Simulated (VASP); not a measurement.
# SrMg (P-6m2) in VASP: further runs, part 2 of 2

VASP 6.6.1. Earlier steps stand in the parts before.

## (3) Single point, PBEsol

This run uses another cell than the first one, of 38.94 Å³/atom, 1.032 times its volume.

INCAR reads:

```
SYSTEM = SrMg
ALGO     = Normal         ! electronic algorithm
EDIFF    = 1E-7           ! SCF threshold, eV
ENCUT    = 520            ! plane-wave cutoff, eV
GGA      = PS             ! functional
ISIF     = 2              ! what is computed and relaxed
ISMEAR   = -1             ! smearing method
LASPH    = .True.         ! aspherical terms in the spheres
LCHARG   = .False.        ! write CHGCAR
LREAL    = .False.        ! projectors in reciprocal space
LWAVE    = .False.        ! write WAVECAR
NBANDS   = 13             ! bands
NELM     = 100            ! most SCF steps
PREC     = Accurate       ! precision mode
SIGMA    = 0.05           ! smearing width, eV
```

KPOINTS reads:

```
k-points
0
Gamma
  7 7 4
  0 0 0
```

POSCAR reads:

```
SrMg
1.0
    4.0244807377      0.0000000000      0.0000000000
   -2.0122403688      3.4853029414      0.0000000000
    0.0000000000      0.0000000000      5.5518662522
Sr Mg
1 1
Direct
    0.0000000000      0.0000000000      0.0000000000
    0.6666666667      0.3333333333      0.5000000000
```

Potentials or basis: VASP PAW PBE potentials, release 64 (Sr_sv, Mg).

Launch:

```bash
> cat potpaw_PBE.64/Sr_sv/POTCAR potpaw_PBE.64/Mg/POTCAR > POTCAR
> mpirun -np 1 vasp_std > vasp.out
```

OUTCAR:

```text
SYSTEM = SrMg
   EDIFF = 1E-7
   ENCUT = 520
   GGA = PS
   ISIF = 2
   ISMEAR = -1
   LASPH = .True.
   LREAL = .False.
   NELM = 100
   PREC = Accurate

 ion  position               nearest neighbor table
   1  0.000  0.000  0.000-   2 3.62   2 3.62   2 3.62   2 3.62   2 3.62   2 3.62
   2  0.667  0.333  0.500-   1 3.62   1 3.62   1 3.62   1 3.62   1 3.62   1 3.62

  LATTYP: Found a hexagonal cell.
 ALAT       =     4.0244807377
 C/A-ratio  =     1.3795236241

  Lattice vectors:

 A1 = (   4.0244807377,   0.0000000000,   0.0000000000)
 A2 = (  -2.0122403688,   3.4853029414,   0.0000000000)
 A3 = (   0.0000000000,   0.0000000000,   5.5518662522)

Analysis of symmetry for initial positions (statically):
=====================================================================
 Subroutine PRICEL returns:
 Original cell was already a primitive cell.

 Routine SETGRP: Setting up the symmetry group for a
 hexagonal supercell.

 Subroutine GETGRP returns: Found 12 space group operations
 (whereof 12 operations were pure point group operations)
 out of a pool of 24 trial point group operations.

The static configuration has the point symmetry D_3h.

Analysis of symmetry for dynamics (positions and initial velocities):
=====================================================================
 Subroutine PRICEL returns:
 Original cell was already a primitive cell.

 Routine SETGRP: Setting up the symmetry group for a
 hexagonal supercell.

 Subroutine GETGRP returns: Found 12 space group operations
 (whereof 12 operations were pure point group operations)
 out of a pool of 24 trial point group operations.

The dynamic configuration has the point symmetry D_3h.

 Subroutine INISYM returns: Found 12 space group operations
 (whereof 12 operations are pure point group operations),
 and found     1 'primitive' translations

----------------------------------------------------------------------------------------

                                     Primitive cell

  volume of cell :      77.8734

  direct lattice vectors                    reciprocal lattice vectors
     4.024480738  0.000000000  0.000000000     0.248479261  0.143459552  0.000000000
    -2.012240369  3.485302941  0.000000000     0.000000000  0.286919105  0.000000000
     0.000000000  0.000000000  5.551866252     0.000000000  0.000000000  0.180119613

  length of vectors
     4.024480738  4.024481072  5.551866252     0.286919129  0.286919105  0.180119613

  position of ions in fractional coordinates (direct lattice)
     0.000000000  0.000000000  0.000000000
     0.666666667  0.333333333  0.500000000

  ion indices of the primitive-cell ions
   primitive index   ion index
                 1           1
                 2           2

----------------------------------------------------------------------------------------

 KPOINTS: k-points

Automatic generation of k-mesh.
 Grid dimensions read from file:
 generate k-points for:    7    7    4

 Generating k-lattice:

  Cartesian coordinates                     Fractional coordinates (reciprocal lattice)
     0.035497037  0.020494222  0.000000000     0.142857143  0.000000000  0.000000000
[... 38 lines left out ...]
  0.428571  0.142857  0.500000      6.000000
  0.285714  0.285714  0.500000      6.000000
   k-points           NKPTS =     24   k-points in BZ     NKDIM =     24   number of bands    NBANDS=     13
   number of dos      NEDOS =    301   number of ions     NIONS =      2
   total plane-waves  NPLWV =  37800
   dimension x,y,z NGX =    30 NGY =   30 NGZ =   42
   dimension x,y,z NGXF=    60 NGYF=   60 NGZF=   84
   ions per type =               1   1
   NGX,Y,Z   is equivalent  to a cutoff of  12.39, 12.39, 12.58 a.u.
   NGXF,Y,Z  is equivalent  to a cutoff of  24.79, 24.79, 25.15 a.u.
 SYSTEM =  SrMg
   PREC   = accura    normal or accurate (medium, high low for compatibility)
   ISTART =      0    job   : 0-new  1-cont  2-samecut
   ICHARG =      2    charge: 1-file 2-atom 10-const
   ISPIN  =      1    spin polarized calculation?
   LNONCOLLINEAR =      F non collinear calculations
   LSORBIT =      F    spin-orbit coupling
   LASPH  =      T    aspherical Exc in radial PAW
   ENCUT  =  520.0 eV  38.22 Ry    6.18 a.u.   7.48  7.48 10.32*2*pi/ulx,y,z
   NELM   =    100;   NELMIN=  2; NELMDL= -5     # of ELM steps
   EDIFF  = 0.1E-06   stopping-criterion for ELM
   LREAL  =      F    real-space projection
   EDIFFG = 0.1E-05   stopping-criterion for IOM
   NSW    =      0    number of steps for IOM
   IBRION =     -1    ionic relax: 0-MD 1-quasi-New 2-CG
   NFREE  =      0    steps in history (QN), initial steepest desc. (CG)
   ISIF   =      2    stress and relaxation
   ISYM   =      2    0-nonsym 1-usesym 2-fastsym
   POTIM  = 0.5000    time-step for ionic-motion
   TEBEG  =    0.0;   TEEND  =   0.0 temperature during run
   PSTRESS=    0.0 pullay stress
   NELECT =      12.0000    total number of electrons
   NUPDOWN=      -1.0000    fix difference up-down
   EMIN   =  10.00;   EMAX   =-10.00  energy-range for DOS
   EFERMI =   0.00;   METHOD = LEGACY
   ISMEAR =    -1;   SIGMA  =   0.05  broadening in eV -4-tet -1-fermi 0-gaus
   EFERMI_NEDOS =   21; number of points for ismear=-14 and -15
   IALGO  =     38    algorithm
   IMIX   =      4    mixing-type and parameters
     AMIX     =   0.40;   BMIX     =  1.00
     AMIX_MAG =   1.60;   BMIX_MAG =  1.00
  volume/ion in A,a.u.               =      38.94       262.76
  Fermi-wavevector in a.u.,A,eV,Ry     =   0.877685  1.658585 10.480994  0.770331
  Thomas-Fermi vector in A             =   1.997668
   LORBIT       =      0    0 simple, 1 ext, 2 COOP (PROOUT), +10 PAW based schemes
   GGA     = PS    functional components
   LHFCALC =     F    Hartree Fock is set to
   AEXX    =    0.0000 exact exchange contribution
   IVDW    =     0    specifies the selected vdW correction
   LEPSILON=     F    determine dielectric tensor
   LRPA    =     F    only Hartree local field effects (RPA)
 non-spin polarized calculation
  energy-cutoff  :      520.00
  volume of cell :       77.87
 maximum number of plane-waves:      2120
 NGX is ok and might be reduce to    30
   NGX = 15   NGY = 15   NGZ = 21

 number of electron      12.0000000 magnetization

 Free energy of the ion-electron system (eV)
  ---------------------------------------------------
  ext. energy  EPLUGINS =         0.00000000
  ---------------------------------------------------
  free energy    TOTEN  =        -3.31406215 eV

  energy without entropy =       -3.30129153  energy(sigma->0) =       -3.30767684

 E-fermi :   1.7009     XC(G=0):  -7.8059

 val. band max:        1.7002891766   @ k =   0.2857   0.1429   0.0000
 cond. band min:       1.7955477065   @ k =   0.2857   0.2857   0.0000
 fundamental gap:      0.0952585299
 Fermi energy:         1.7009285032

 k-point     1 :       0.0000    0.0000    0.0000
  band No.  band energies     occupation
      1     -34.4278      2.00000
      2     -16.4805      2.00000
      3     -16.3218      2.00000
      4     -16.3218      2.00000
      5      -3.0841      2.00000
      6       1.1896      1.99993
      7       2.1170      0.00049
      8       4.2826      0.00000
      9       4.2826      0.00000
     10       6.0549      0.00000
     11       6.0549      0.00000
     12       7.5824      0.00000
     13       8.6604      0.00000
[... 354 lines left out ...]
  band No.  band energies     occupation
      1     -34.4043      2.00000
      2     -16.5479      2.00000
      3     -16.4750      2.00000
      4     -16.4391      2.00000
      5       0.1597      2.00000
      6       1.6225      1.65505
      7       1.6298      1.61137
      8       2.4702      0.00000
      9       2.4826      0.00000
     10       4.3139      0.00000
     11       6.6036      0.00000
     12       6.9608      0.00000
     13       7.2852      0.00000

------------------------ aborting loop because EDIFF is reached ----------------------------------------

  FORCE on cell =-STRESS in cart. coord.  units (eV):
  Direction    XX          YY          ZZ          XY          YZ          ZX
  --------------------------------------------------------------------------------------
  -------------------------------------------------------------------------------------
  Total       -0.1330384     -0.1330384     -0.2435609     -0.0000000     -0.0000000      0.0000000
  in kB       -2.7371472     -2.7371478     -5.0110496     -0.0000000     -0.0000000      0.0000000
  external PRESSURE =      -3.4951148 kB  Pullay stress =       0.0000000 kB

 VOLUME and BASIS-vectors are now :
 -----------------------------------------------------------------------------
  energy-cutoff  :      520.00
  volume of cell :       77.87
      direct lattice vectors                 reciprocal lattice vectors
     4.024480738  0.000000000  0.000000000     0.248479261  0.143459552  0.000000000
    -2.012240369  3.485302941  0.000000000     0.000000000  0.286919105  0.000000000
     0.000000000  0.000000000  5.551866252     0.000000000  0.000000000  0.180119613

 POSITION                                       TOTAL-FORCE (eV/Angst)
 -----------------------------------------------------------------------------------
      0.00000      0.00000      0.00000        -0.000000      0.000000      0.000000
      2.01224      1.16177      2.77593         0.000000      0.000000      0.000000
 -----------------------------------------------------------------------------------
    total drift:                                0.000000      0.000000     -0.000000

  FREE ENERGIE OF THE ION-ELECTRON SYSTEM (eV)
  ---------------------------------------------------
  free  energy   TOTEN  =        -3.3140621507 eV

  energy  without entropy=       -3.3012915332  energy(sigma->0) =       -3.30767684
```

It used 41 s of CPU time on 1 thread of AMD EPYC 7R13 Processor (Zen 3), on a shared host.

What came out:

| Item | Value |
| --- | --- |
| Free energy | -3.3141 eV |
| Pressure | -0.3 GPa |
| Band gap on the k mesh | zero (band 6 reaches 2.04 eV, above the bottom of band 7 at 1.38 eV) |

Levels at points of the mesh, in eV from the Fermi level:
| k point | band 2 | band 3 | band 4 | band 5 | band 6 | band 7 | band 8 | band 9 | band 10 | band 11 |
| --- | --- | --- | --- | --- | --- | --- | --- | --- | --- | --- |
| (0.00, 0.00, 0.00) | -18.18 | -18.02 | -18.02 | -4.79 | -0.51 | 0.42 | 2.58 | 2.58 | 4.35 | 4.35 |
| (0.00, 0.00, 0.50) | -18.19 | -18.02 | -18.02 | -3.69 | -2.98 | 2.06 | 2.71 | 2.71 | 3.86 | 3.86 |

Caveat: the PAW data sets were made with another functional, which shifts forces and pressure a little.

## (4) Single point, PBEsol

This run uses another cell than the first one, of 40.13 Å³/atom, 1.063 times its volume.

INCAR reads:

```
ALGO = Normal
EDIFF = 1E-6
ENCUT = 520
GGA = PS
ISIF = 2
ISMEAR = -1
LASPH = True
LCHARG = True
LELF = True
LREAL = False
LVHAR = True
LWAVE = False
NBANDS = 13
NELM = 60
PREC = Accurate
SIGMA = 0.05
```

KPOINTS reads:

```
k-points
0
Gamma
  7 7 4
```

POSCAR reads:

```
SrMg
1.0
    4.0651348098      0.0000000000      0.0000000000
   -2.0325674049      3.5205104046      0.0000000000
    0.0000000000      0.0000000000      5.6079495052
Sr Mg
1 1
Direct
    0.0000000000      0.0000000000      0.0000000000
    0.6666666667      0.3333333333      0.5000000000
```

Launch:

```bash
> cat potpaw_PBE.64/Sr_sv/POTCAR potpaw_PBE.64/Mg/POTCAR > POTCAR
> mpirun -np 1 vasp_std > vasp.out
```

It used 47 s of CPU time on 1 thread of AMD EPYC 7R13 Processor (Zen 3), with other jobs on the host.

The run converged. Its results:

* Free energy: -3.3053 eV
* Pressure: -0.8 GPa
* Band gap on the k mesh: zero (band 6 reaches 1.92 eV, above the bottom of band 7 at 1.27 eV)

Stress tensor (GPa, compression positive):
```
-0.70  0.00  0.00
 0.00 -0.70  0.00
 0.00  0.00 -1.04
```

Levels at points of the mesh, in eV from the Fermi level:
```tsv
k point	band 3	band 4	band 5	band 6	band 7	band 8	band 9	band 10
(0.00, 0.00, 0.00)	-18.09	-18.09	-4.71	-0.50	0.38	2.55	2.55	4.27
(0.00, 0.00, 0.50)	-18.09	-18.09	-3.65	-2.95	2.04	2.67	2.67	3.79
```

Caveat: the PAW data sets were made with another functional, which shifts forces and pressure a little.

## (5) Single point, PBEsol

This run uses another cell than the first one, of 41.32 Å³/atom, 1.095 times its volume.

INCAR: that of step 4 with these lines changed.

```diff
@@ -1,3 +1,3 @@
 ALGO = Normal
-EDIFF = 1E-6
+EDIFF = 1E-7
 ENCUT = 520
@@ -13,3 +13,3 @@
 NBANDS = 13
-NELM = 60
+NELM = 100
 PREC = Accurate
```

KPOINTS is that of step 4.

POSCAR reads:

```
SrMg
1.0
    4.1049916143      0.0000000000      0.0000000000
   -2.0524958072      3.5550274136      0.0000000000
    0.0000000000      0.0000000000      5.6629329085
Sr Mg
1 1
Direct
    0.0000000000      0.0000000000      0.0000000000
    0.6666666667      0.3333333333      0.5000000000
```

Launch:

```bash
> cat potpaw_PBE.64/Sr_sv/POTCAR potpaw_PBE.64/Mg/POTCAR > POTCAR
> mpirun -np 1 vasp_std > vasp.out
```

It used 41 s of CPU time on 1 thread of AMD EPYC 7R13 Processor (Zen 3), with other jobs on the host.

It converged, with:

```yaml
Free_energy: -3.2902 eV
Pressure: -1.2 GPa
Band_gap_on_the_k_mesh: zero (band 6 reaches 1.81 eV, above the bottom of band 7 at 1.16 eV)
```

Stress tensor (GPa, compression positive):
```
-1.08  0.00  0.00
 0.00 -1.08  0.00
 0.00  0.00 -1.51
```

Levels at points of the mesh, in eV from the Fermi level:
| k point | band 2 | band 3 | band 4 | band 5 | band 6 | band 7 | band 8 | band 9 | band 10 | band 11 |
| --- | --- | --- | --- | --- | --- | --- | --- | --- | --- | --- |
| (0.00, 0.00, 0.00) | -18.28 | -18.15 | -18.15 | -4.64 | -0.49 | 0.35 | 2.52 | 2.52 | 4.19 | 4.19 |
| (0.00, 0.00, 0.50) | -18.29 | -18.15 | -18.15 | -3.60 | -2.92 | 2.02 | 2.64 | 2.64 | 3.72 | 3.72 |

Caveat: the PAW data sets were made with another functional, which shifts forces and pressure a little.

## (6) Single point, PBEsol

This run uses another cell than the first one, of 42.51 Å³/atom, 1.126 times its volume.

INCAR reads:

```
PREC = Accurate
ENCUT = 520
EDIFF = 1E-6
ISMEAR = -1
SIGMA = 0.05
LREAL = False
LASPH = True
NELM = 60
ALGO = Normal
ISIF = 2
LWAVE = False
LCHARG = False
GGA = PS
NBANDS = 13
```

KPOINTS reads:

```
regular mesh
0
Gamma
  7 7 4
```

POSCAR reads:

```
SrMg
1.0
    4.1440891256      0.0000000000      0.0000000000
   -2.0720445628      3.5888868553      0.0000000000
    0.0000000000      0.0000000000      5.7168688490
Sr Mg
1 1
Direct
    0.0000000000      0.0000000000      0.0000000000
    0.6666666667      0.3333333333      0.5000000000
```

Potentials or basis: VASP PAW PBE potentials, release 64 (Sr_sv, Mg).

Launch:

```bash
> cat potpaw_PBE.64/Sr_sv/POTCAR potpaw_PBE.64/Mg/POTCAR > POTCAR
> mpirun -np 1 vasp_std > vasp.out
```

It used 56 s of CPU time on 1 thread of AMD EPYC 7R13 Processor (Zen 3), with other jobs on the host.

It converged, with:

```
Free energy            : -3.2694 eV
Pressure               : -1.6 GPa
Band gap on the k mesh : zero (band 6 reaches 1.70 eV, above the bottom of band 7 at 1.06 eV)
```

Stress tensor (GPa, compression positive):
```
-1.40  0.00  0.00
 0.00 -1.40  0.00
 0.00  0.00 -1.90
```

Levels at points of the mesh, in eV from the Fermi level:
| k point | band 4 | band 5 | band 6 | band 7 | band 8 | band 9 |
| --- | --- | --- | --- | --- | --- | --- |
| (0.00, 0.00, 0.00) | -18.22 | -4.57 | -0.48 | 0.33 | 2.48 | 2.48 |
| (0.00, 0.00, 0.50) | -18.22 | -3.57 | -2.88 | 2.00 | 2.61 | 2.61 |

Caveat: the PAW data sets were made with another functional, which shifts forces and pressure a little.

## (7) Overview

```csv
cell,gap on the mesh (eV),pressure (GPa)
"a = 3.983, b = 3.983, c = 5.495 Å, angles 90.0, 90.0, 120.0°, 2 atoms",none,0.2
"a = 4.024, b = 4.024, c = 5.552 Å, angles 90.0, 90.0, 120.0°, 2 atoms",none,-0.3
"a = 4.065, b = 4.065, c = 5.608 Å, angles 90.0, 90.0, 120.0°, 2 atoms",none,-0.8
"a = 4.105, b = 4.105, c = 5.663 Å, angles 90.0, 90.0, 120.0°, 2 atoms",none,-1.2
"a = 4.144, b = 4.144, c = 5.717 Å, angles 90.0, 90.0, 120.0°, 2 atoms",none,-1.6
```

Alike in all rows: task single point; level PBEsol; potentials or basis VASP PAW PBE potentials, release 64 (Sr_sv, Mg); no spin polarisation; k mesh 7 × 7 × 4; cutoff (eV) 520; smearing fermi-dirac 0.05 eV.

Caveats: the PAW data sets were made with another functional, which shifts forces and pressure a little.

Total energies depend on the potentials used, so only differences within one code and one set of settings carry meaning.
